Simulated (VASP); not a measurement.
# YSi: cell size against the level of theory, part 2 of 3

How close do the usual functionals, with and without dispersion, come to the cell of YSi? The start is a computed cell from the Materials Project.

VASP 6.6.1, plane waves and PAW; the level of theory is named at each step.

Still holding for the runs below: The k-mesh is coarse for a metal.

So far. Step 2 (Relaxation with LDA): It ends with a largest force of 0.009 eV/Å and a pressure of -0.03 GPa. The conventional cell has a = 4.193, b = 10.370 and c = 3.803 Å.

## Step 3: Relaxation with PBEsol

This step: PBEsol; plane waves and PAW (Y_sv, Si) (VASP 6.6.1).

PBEsol restores the gradient expansion of exchange and is tuned for the cells of solids.

Input file INCAR:

```
SYSTEM = YSi
PREC = Accurate
ENCUT = 520
EDIFF = 1E-06
NELM = 100
ISMEAR = -1
SIGMA = 0.05
LREAL = .FALSE.
ALGO = Normal
GGA = PS
NBANDS = 21
LASPH = .TRUE.
LORBIT = 11
LWAVE = .FALSE.
LCHARG = .FALSE.
KPAR = 4
IBRION = 2
NSW = 60
ISIF = 3
EDIFFG = -0.01
```

Input file POSCAR:

```
YSi
1.0
    2.1432990152     -5.2837738283      0.0000000000
    2.1432990152      5.2837738283      0.0000000000
    0.0000000000      0.0000000000      3.8336549400
Y Si
2 2
Direct
    0.1406278200      0.8593721800      0.2500000000
    0.8593721800      0.1406278200      0.7500000000
    0.4244761200      0.5755238800      0.2500000000
    0.5755238800      0.4244761200      0.7500000000
```

Input file KPOINTS:

```
Automatic mesh
0
Gamma
5 5 5
0 0 0
```

The projector-augmented-wave data sets are Y_sv and Si (PBE family, release 64).

Run with:

```sh
mpirun -np 4 vasp_std
```

The log of the run:

```text
[banner, memory and clock lines left out]
running    4 mpi-ranks, on    1 nodes
 distrk:  each k-point on    1 cores,    4 groups
 distr:  one band on    1 cores,    1 groups

 POSCAR found type information on POSCAR Y Si
 POSCAR found :  2 types and       4 ions
 [... a notice as in an earlier step ...]

 LDA part: xc-table for (Slater+PW92), standard interpolation
 POSCAR, INCAR and KPOINTS ok, starting setup
 FFT: planning ... GRIDC
 FFT: planning ... GRID_SOFT
 FFT: planning ... GRID
 WAVECAR not read
 entering main loop
       N       E                     dE             d eps       ncg     rms          rms(c)
DAV:   1     0.118902293850E+03    0.11890E+03   -0.14571E+04  1134   0.134E+03
DAV:   2    -0.202722681688E+02   -0.13917E+03   -0.13435E+03  1368   0.290E+02
DAV:   3    -0.298357479513E+02   -0.95635E+01   -0.93866E+01  1978   0.488E+01
DAV:   4    -0.302173136855E+02   -0.38157E+00   -0.38055E+00  1475   0.976E+00
DAV:   5    -0.302298348693E+02   -0.12521E-01   -0.12519E-01  1713   0.157E+00    0.401E+01
DAV:   6    -0.289324625497E+02    0.12974E+01   -0.31862E+00  1312   0.777E+00    0.280E+01
DAV:   7    -0.288677551332E+02    0.64707E-01   -0.20700E+00  1708   0.660E+00    0.563E+00
DAV:   8    -0.288145215010E+02    0.53234E-01   -0.47194E-01  1333   0.315E+00    0.134E+00
DAV:   9    -0.288131033499E+02    0.14182E-02   -0.23884E-02  1611   0.895E-01    0.366E-01
DAV:  10    -0.288130445638E+02    0.58786E-04   -0.19744E-03  1653   0.306E-01    0.811E-02
DAV:  11    -0.288130246256E+02    0.19938E-04   -0.11055E-04  1398   0.637E-02    0.366E-02
DAV:  12    -0.288130230439E+02    0.15817E-05   -0.14558E-05  1567   0.222E-02    0.367E-02
DAV:  13    -0.288130229909E+02    0.53064E-07   -0.42586E-06  1186   0.106E-02
   1 F= -.28813023E+02 E0= -.28799719E+02  d E =-.288130E+02
 curvature:   0.00 expect dE= 0.000E+00 dE for cont linesearch  0.000E+00
 trial: gam= 0.00000 g(F)=  0.709E-03 g(S)=  0.801E-01 ort = 0.000E+00 (trialstep = 0.100E+01)
 search vector abs. value=  0.808E-01
 bond charge predicted
       N       E                     dE             d eps       ncg     rms          rms(c)
DAV:   1    -0.292003391161E+02   -0.38732E+00   -0.93345E+00  1487   0.195E+01    0.625E+00
DAV:   2    -0.289177069669E+02    0.28263E+00   -0.10512E+00  1382   0.641E+00    0.255E+00
DAV:   3    -0.288008350876E+02    0.11687E+00   -0.63256E-01  1830   0.404E+00    0.185E+00
DAV:   4    -0.288110921324E+02   -0.10257E-01   -0.61121E-02  1709   0.109E+00    0.185E+00
DAV:   5    -0.288223079143E+02   -0.11216E-01   -0.21338E-02  1842   0.503E-01    0.473E-01
DAV:   6    -0.288223734959E+02   -0.65582E-04   -0.21059E-03  1399   0.323E-01    0.210E-01
DAV:   7    -0.288233814492E+02   -0.10080E-02   -0.35976E-04  1487   0.140E-01    0.772E-02
DAV:   8    -0.288236335419E+02   -0.25209E-03   -0.53311E-04  1805   0.858E-02    0.486E-02
DAV:   9    -0.288236327115E+02    0.83045E-06   -0.29808E-05  1549   0.314E-02    0.153E-02
DAV:  10    -0.288236331372E+02   -0.42574E-06   -0.21425E-06  1172   0.817E-03
   2 F= -.28823633E+02 E0= -.28810571E+02  d E =-.106101E-01
[...]
3 F= -.28836853E+02 E0= -.28823710E+02  d E =-.238304E-01
[...]
4 F= -.28837951E+02 E0= -.28825078E+02  d E =-.109726E-02
[...]
5 F= -.28838032E+02 E0= -.28825260E+02  d E =-.117888E-02
 curvature:  -0.64 expect dE=-0.625E-04 dE for cont linesearch -0.468E-07
 trial: gam= 0.04461 g(F)=  0.240E-04 g(S)=  0.744E-04 ort = 0.120E-04 (trialstep = 0.983E+00)
 search vector abs. value=  0.103E-03
 bond charge predicted
       N       E                     dE             d eps       ncg     rms          rms(c)
DAV:   1    -0.288381757246E+02   -0.14277E-03   -0.69506E-03  1134   0.574E-01    0.102E-01
DAV:   2    -0.288381162087E+02    0.59516E-04   -0.31947E-04  1349   0.109E-01    0.435E-02
DAV:   3    -0.288380814497E+02    0.34759E-04   -0.62912E-05  1402   0.574E-02    0.938E-03
DAV:   4    -0.288380805956E+02    0.85418E-06   -0.59080E-06  1373   0.158E-02
   6 F= -.28838081E+02 E0= -.28825314E+02  d E =-.482998E-04
 trial-energy change:   -0.000048  1 .order   -0.000049   -0.000097   -0.000001
 step:   0.9966(harm=  0.9966)  dis= 0.00066  next Energy=   -28.838082 (dE=-0.493E-04)
 reached required accuracy - stopping structural energy minimisation
```

The job ended after 45 s (4 MPI ranks of Intel Xeon 6975P-C (Granite Rapids), shared host; peak memory 1.1 GiB).

Parts of OUTCAR (step 3):

```text
 Found     27 irreducible k-points:

   NELECT =      30.0000    total number of electrons

 E-fermi :   5.5023

 k-point     1 :       0.0000    0.0000    0.0000
  band No.  band energies     occupation
    ...
     10      -0.3805      2.00000
     11       2.8399      2.00000
     12       3.3347      2.00000
     13       3.9371      2.00000
     14       4.2749      2.00000
     15       5.8640      0.00144
     16       6.4351      0.00000
     17       7.3483      0.00000
     18       8.2128      0.00000
     19       8.2425      0.00000
    ...

 k-point     2 :       0.2000    0.0000    0.0000
  band No.  band energies     occupation
    ...
     10      -0.1621      2.00000
     11       1.8249      2.00000
     12       3.6975      2.00000
     13       3.9369      2.00000
     14       4.1981      2.00000
     15       5.8589      0.00160
     16       6.5664      0.00000
     17       6.7205      0.00000
     18       7.1328      0.00000
     19       8.0087      0.00000
    ...

  Total        0.0048647     -0.0062955     -0.0043985      0.0000000      0.0000000      0.0000000
  in kB        0.0924279     -0.1196133     -0.0835706      0.0000000      0.0000000      0.0000000
  external PRESSURE =      -0.0369187 kB  Pullay stress =       0.0000000 kB

  energy-cutoff  :      520.00
  volume of cell :       84.33
      direct lattice vectors                 reciprocal lattice vectors
     2.109733675 -5.222508602 -0.000000000     0.236996738 -0.095739431 -0.000000000
     2.109733675  5.222508602  0.000000000     0.236996738  0.095739431  0.000000000
     0.000000000 -0.000000000  3.826717095     0.000000000 -0.000000000  0.261320598

 POSITION                                       TOTAL-FORCE (eV/Angst)
 -----------------------------------------------------------------------------------
      2.10973      3.75729      0.95668         0.000000      0.004682      0.000000
      2.10973     -3.75729      2.87004         0.000000     -0.004682     -0.000000
      2.10973      0.79342      0.95668         0.000000      0.002130      0.000000
      2.10973     -0.79342      2.87004         0.000000     -0.002130     -0.000000
 -----------------------------------------------------------------------------------
    total drift:                                0.000000      0.000000     -0.000000

  FREE ENERGIE OF THE ION-ELECTRON SYSTEM (eV)
  ---------------------------------------------------
  free  energy   TOTEN  =       -28.8380805956 eV

  energy  without entropy=      -28.8125477769  energy(sigma->0) =      -28.82531419

 total charge
# of ion       s       p       d       f       tot
--------------------------------------------------
    1        2.187   6.386   1.096   0.029   9.698
    2        2.187   6.386   1.096   0.029   9.698
    3        0.762   0.912   0.000   0.000   1.674
    4        0.762   0.912   0.000   0.000   1.674
--------------------------------------------------
tot          5.898  14.596   2.191   0.058  22.744

[... 9 parts as in an earlier step ...]

[... 5 further parts left out ...]
```

CONTCAR:

```
YSi
   1.00000000000000
     2.1097336749952649   -5.2225086015601025   -0.0000000000000000
     2.1097336749952649    5.2225086015601025    0.0000000000000000
     0.0000000000000000   -0.0000000000000000    3.8267170945612303
  Y               Si
     2     2
Direct
     0.1402788508624467    0.8597211491375535    0.2500000000000000
     0.8597211491375535    0.1402788508624467    0.7500000000000000
     0.4240388292296768    0.5759611707703233    0.2500000000000000
     0.5759611707703233    0.4240388292296768    0.7500000000000000
```

The PAW data sets were made with PBE, which is usual practice but a small mismatch for other functionals.

The steps of the relaxation:

```csv
step,energy less that of the first step (eV),largest force (eV/Å),pressure (GPa),volume (Å³)
1,0.0000,0.0778,-2.66,86.83
2,-0.0106,0.0562,2.37,82.38
3,-0.0238,0.0477,0.11,84.23
4,-0.0249,0.0211,0.02,84.30
5,-0.0250,0.0116,0.00,84.32
6,-0.0251,0.0047,0.00,84.33
```

```csv
"conventional cell, symmetrised",before,after,change
a (Å),4.287,4.219,-1.6 %
b (Å),10.568,10.445,-1.2 %
c (Å),3.834,3.827,-0.2 %
volume (Å³/atom),21.71,21.08,-2.9 %
```

The relaxed structure:

```xyz
4
Lattice="2.1097 -5.2225 0.0000 2.1097 5.2225 0.0000 0.0000 0.0000 3.8267" Properties=species:S:1:pos:R:3 pbc="T T T"
Y     2.1097    3.7573    0.9567
Y     2.1097   -3.7573    2.8700
Si    2.1097    0.7934    0.9567
Si    2.1097   -0.7934    2.8700
```

This step gave:

* free energy (TOTEN): -28.84 eV
* energy at zero smearing: -28.83 eV
* Fermi energy: 5.502 eV
* pressure: -0.003692 GPa
* SCF cycles over all ionic steps: 47

It ends at 21.08 Å³/atom, -2.9 % from the start, with 0.00 GPa left. The conventional cell has a = 4.219, b = 10.445 and c = 3.827 Å.

## Step 4: Relaxation with r2SCAN

This step: r2SCAN; plane waves and PAW (Y_sv, Si) (VASP 6.6.1).

r2SCAN adds the kinetic-energy density, costs more than a GGA and is run with LASPH.

Changes to INCAR since step 3:

```diff
@@ -9,5 +9,5 @@
 ALGO = Normal
-GGA = PS
+METAGGA = R2SCAN
+LASPH = .TRUE.
 NBANDS = 21
-LASPH = .TRUE.
 LORBIT = 11
```

POSCAR is that of step 3.

KPOINTS is that of step 3.

Run with:

```sh
mpirun -np 4 vasp_std
```

The log of the run:

```text
[banner, memory and clock lines left out]
running    4 mpi-ranks, on    1 nodes
[...]
[... a notice as in an earlier step ...]

 LDA part: xc-table for (None), standard interpolation
 POSCAR, INCAR and KPOINTS ok, starting setup
[...]
entering main loop
       N       E                     dE             d eps       ncg     rms          rms(c)
DAV:   1     0.844157759243E+02    0.84416E+02   -0.15034E+04  1134   0.138E+03
DAV:   2    -0.584195969870E+02   -0.14284E+03   -0.13786E+03  1373   0.299E+02
DAV:   3    -0.694822475710E+02   -0.11063E+02   -0.10861E+02  2069   0.510E+01
DAV:   4    -0.699857573271E+02   -0.50351E+00   -0.50064E+00  1485   0.109E+01
[...]
DAV:  12    -0.617598393443E+02   -0.10332E-04   -0.21063E-05  1517   0.328E-02    0.139E-02
DAV:  13    -0.617598405143E+02   -0.11700E-05   -0.25382E-06  1155   0.115E-02    0.460E-03
DAV:  14    -0.617598405188E+02   -0.44747E-08   -0.60669E-07   922   0.634E-03
   1 F= -.61759841E+02 E0= -.61748655E+02  d E =-.617598E+02
[... from here on, the cycles between the ionic steps are left out ...]
   2 F= -.61762025E+02 E0= -.61751321E+02  d E =-.218412E-02
   3 F= -.61762029E+02 E0= -.61751303E+02  d E =-.218809E-02
   4 F= -.61762217E+02 E0= -.61751538E+02  d E =-.187942E-03
   5 F= -.61762217E+02 E0= -.61751541E+02  d E =-.188721E-03
   6 F= -.61762243E+02 E0= -.61751580E+02  d E =-.253612E-04
 trial-energy change:   -0.000025  1 .order   -0.000025   -0.000049   -0.000000
 step:   1.0072(harm=  1.0072)  dis= 0.00066  next Energy=   -61.762242 (dE=-0.246E-04)
 reached required accuracy - stopping structural energy minimisation
```

It took 1.8 min on 4 MPI ranks; peak memory 1 GiB; 7.1 min of CPU time.

OUTCAR, selected parts (step 4):

```text
  Total        0.0048638     -0.0194810     -0.0085766      0.0000000      0.0000000      0.0000000
  in kB        0.0896137     -0.3589313     -0.1580201      0.0000000      0.0000000      0.0000000
  external PRESSURE =      -0.1424459 kB  Pullay stress =       0.0000000 kB

 POSITION                                       TOTAL-FORCE (eV/Angst)
 -----------------------------------------------------------------------------------
      2.13686      3.79423      0.96469         0.000000      0.006602     -0.000000
      2.13686     -3.79423      2.89408         0.000000     -0.006602      0.000000
      2.13686      0.79770      0.96469         0.000000      0.003393     -0.000000
      2.13686     -0.79770      2.89408         0.000000     -0.003393      0.000000
 -----------------------------------------------------------------------------------
    total drift:                               -0.000000     -0.000000      0.000000

  FREE ENERGIE OF THE ION-ELECTRON SYSTEM (eV)
  ---------------------------------------------------
  free  energy   TOTEN  =       -61.7622426877 eV

  energy  without entropy=      -61.7409167112  energy(sigma->0) =      -61.75157970

[... 2 parts as in an earlier step ...]

[... 2 further parts left out ...]
[key lines of the parts left out:]
E-fermi :   5.5077
```

Relaxation path:

```csv
step,energy less that of the first step (eV),largest force (eV/Å),pressure (GPa),volume (Å³)
1,0.0000,0.0446,0.11,86.83
2,-0.0022,0.0288,-0.10,87.02
3,-0.0022,0.0292,-0.08,87.01
4,-0.0024,0.0118,0.06,86.89
5,-0.0024,0.0109,0.05,86.88
6,-0.0024,0.0066,-0.01,86.96
```

```csv
"conventional cell, symmetrised",before,after,change
a (Å),4.287,4.274,-0.3 %
b (Å),10.568,10.546,-0.2 %
c (Å),3.834,3.859,+0.7 %
volume (Å³/atom),21.71,21.74,+0.1 %
```

Final coordinates:

```xyz
4
Lattice="2.1369 -5.2730 0.0000 2.1369 5.2730 0.0000 0.0000 0.0000 3.8588" Properties=species:S:1:pos:R:3 pbc="T T T"
Y     2.1369    3.7942    0.9647
Y     2.1369   -3.7942    2.8941
Si    2.1369    0.7977    0.9647
Si    2.1369   -0.7977    2.8941
```

It ends at 21.74 Å³/atom, +0.1 % from the start, with -0.01 GPa left. The conventional cell has a = 4.274, b = 10.546 and c = 3.859 Å.

## Step 5: Relaxation with r2SCAN + rVV10

This step: r2SCAN with rVV10; plane waves and PAW (Y_sv, Si) (VASP 6.6.1).

LUSE_VDW switches on a nonlocal correlation term for dispersion.

Changes to INCAR since step 4:

```diff
@@ -10,2 +10,6 @@
 METAGGA = R2SCAN
+LUSE_VDW = .TRUE.
+IVDW_NL = 2
+BPARAM = 11.95
+CPARAM = 0.0093
 LASPH = .TRUE.
```

POSCAR is that of step 4.

KPOINTS is that of step 4.

Run with:

```sh
mpirun -np 4 vasp_std
```

The log of the run:

```text
[banner, memory and clock lines left out]
running    4 mpi-ranks, on    1 nodes
[...]
|                                                                             |
|               ----> ADVICE to this user running VASP <----                  |
|                                                                             |
|     You have switched on vdW-DFT.                                           |
|     This routine was written and supplied by Jiri Klimes. We recommend      |
|     that you carefully read and cite the following publications:            |
|       J. Klimes, D.R. Bowler, A. Michelides                                 |
|          J. Phys.: Cond Matt. 22 022201 (2010)                              |
|       J. Klimes, D.R. Bowler, A. Michelides                                 |
|          Phys. Rev. B. 83, 195131 (2011)                                    |
|     and references therein.                                                 |
|                                                                             |

[...]
Total rVV10 correction in eV:      0.5199335    32.7904246
Total rVV10 correction in eV:      0.5199335    32.7904246
Total rVV10 correction in eV:      0.5199335    32.7904246
Total rVV10 correction in eV:      0.5199335    32.7904246
Total rVV10 correction in eV:      0.5199319    32.7904246
Total rVV10 correction in eV:      0.5199319    32.7904246
Total rVV10 correction in eV:      0.5199319    32.7904246
Total rVV10 correction in eV:      0.5199319    32.7904246
   1 F= -.61239488E+02 E0= -.61228229E+02  d E =-.612395E+02
[... from here on, the cycles between the ionic steps are left out ...]
   2 F= -.61241981E+02 E0= -.61231154E+02  d E =-.249349E-02
   3 F= -.61242237E+02 E0= -.61231316E+02  d E =-.274971E-02
   4 F= -.61242562E+02 E0= -.61231827E+02  d E =-.324258E-03
   5 F= -.61242566E+02 E0= -.61231809E+02  d E =-.328494E-03
   6 F= -.61242567E+02 E0= -.61231814E+02  d E =-.329337E-03
   7 F= -.61242565E+02 E0= -.61231822E+02  d E =-.327872E-03
   8 F= -.61242567E+02 E0= -.61231820E+02  d E =-.329234E-03
   9 F= -.61242606E+02 E0= -.61231886E+02  d E =-.397753E-04
 trial-energy change:   -0.000040  1 .order   -0.000040   -0.000090    0.000010
 step:   0.8488(harm=  0.8488)  dis= 0.00074  next Energy=   -61.242607 (dE=-0.404E-04)
 reached required accuracy - stopping structural energy minimisation
```

Elapsed: 6.9 min, on 4 MPI ranks; peak memory 1.8 GiB; 28 min of CPU time.

OUTCAR, selected parts (step 5):

```text
  Total        0.0267528      0.0035556     -0.0203153      0.0000000     -0.0000000      0.0000000
  in kB        0.4961245      0.0659382     -0.3767426      0.0000000     -0.0000000      0.0000000
  external PRESSURE =       0.0617734 kB  Pullay stress =       0.0000000 kB

 POSITION                                       TOTAL-FORCE (eV/Angst)
 -----------------------------------------------------------------------------------
      2.13148      3.78408      0.96312         0.000000      0.004180     -0.000000
      2.13148     -3.78408      2.88936         0.000000     -0.004180      0.000000
      2.13148      0.79690      0.96312         0.000000      0.002682     -0.000000
      2.13148     -0.79690      2.88936         0.000000     -0.002682      0.000000
 -----------------------------------------------------------------------------------
    total drift:                                0.000000      0.000000      0.000000

  FREE ENERGIE OF THE ION-ELECTRON SYSTEM (eV)
  ---------------------------------------------------
  free  energy   TOTEN  =       -61.2426063325 eV

  energy  without entropy=      -61.2211657590  energy(sigma->0) =      -61.23188605

[... 2 parts as in an earlier step ...]

[... 2 further parts left out ...]
[key lines of the parts left out:]
E-fermi :   5.5301
```

Step by step:

```csv
step,energy less that of the first step (eV),largest force (eV/Å),pressure (GPa),volume (Å³)
1,0.0000,0.0363,-0.48,86.83
2,-0.0025,0.0235,0.42,86.02
3,-0.0027,0.0214,0.21,86.21
4,-0.0031,0.0122,-0.06,86.45
5,-0.0031,0.0127,-0.01,86.42
6,-0.0031,0.0126,-0.01,86.42
7,-0.0031,0.0125,-0.03,86.43
8,-0.0031,0.0125,-0.06,86.43
9,-0.0031,0.0042,0.01,86.39
```

```csv
"conventional cell, symmetrised",before,after,change
a (Å),4.287,4.263,-0.6 %
b (Å),10.568,10.521,-0.4 %
c (Å),3.834,3.852,+0.5 %
volume (Å³/atom),21.71,21.60,-0.5 %
```

The relaxed structure:

```cif
data_structure
_symmetry_space_group_name_H-M 'P 1'
_symmetry_Int_Tables_number 1
_cell_length_a 5.6760
_cell_length_b 5.6760
_cell_length_c 3.8525
_cell_angle_alpha 90.000
_cell_angle_beta 90.000
_cell_angle_gamma 135.887
_cell_volume 86.39
loop_
_atom_site_label
_atom_site_type_symbol
_atom_site_fract_x
_atom_site_fract_y
_atom_site_fract_z
_atom_site_occupancy
Y1 Y 0.14034 0.85966 0.25000 1
Y2 Y 0.85966 0.14034 0.75000 1
Si3 Si 0.42426 0.57574 0.25000 1
Si4 Si 0.57574 0.42426 0.75000 1
```

It ends at 21.60 Å³/atom, -0.5 % from the start, with 0.01 GPa left. The conventional cell has a = 4.263, b = 10.521 and c = 3.852 Å. Against plain r2SCAN, the dispersion term moves a by -0.3 %, b by -0.2 % and c by -0.2 %.

(Part 2 of 3 ends here.)

[Lines on the potential files, build, host, timing and source positions are cut from VASP's logs without a mark.]

[Logs are printed without paths, hosts, clocks, repeated set-up lines and the standing remarks that a program may print on its own settings, such as how far it seeks lower states.]

[Hosts, paths, dates, database ids (printed as entryN), source tags and the programs' standing remarks are cut or masked in the printed files.]

[A measured line is paired with the nearest computed mode of its activity, which favours agreement.]

[In band tables of VASP the shares of atoms and orbitals are scaled to a sum of 1 inside the atoms' spheres.]
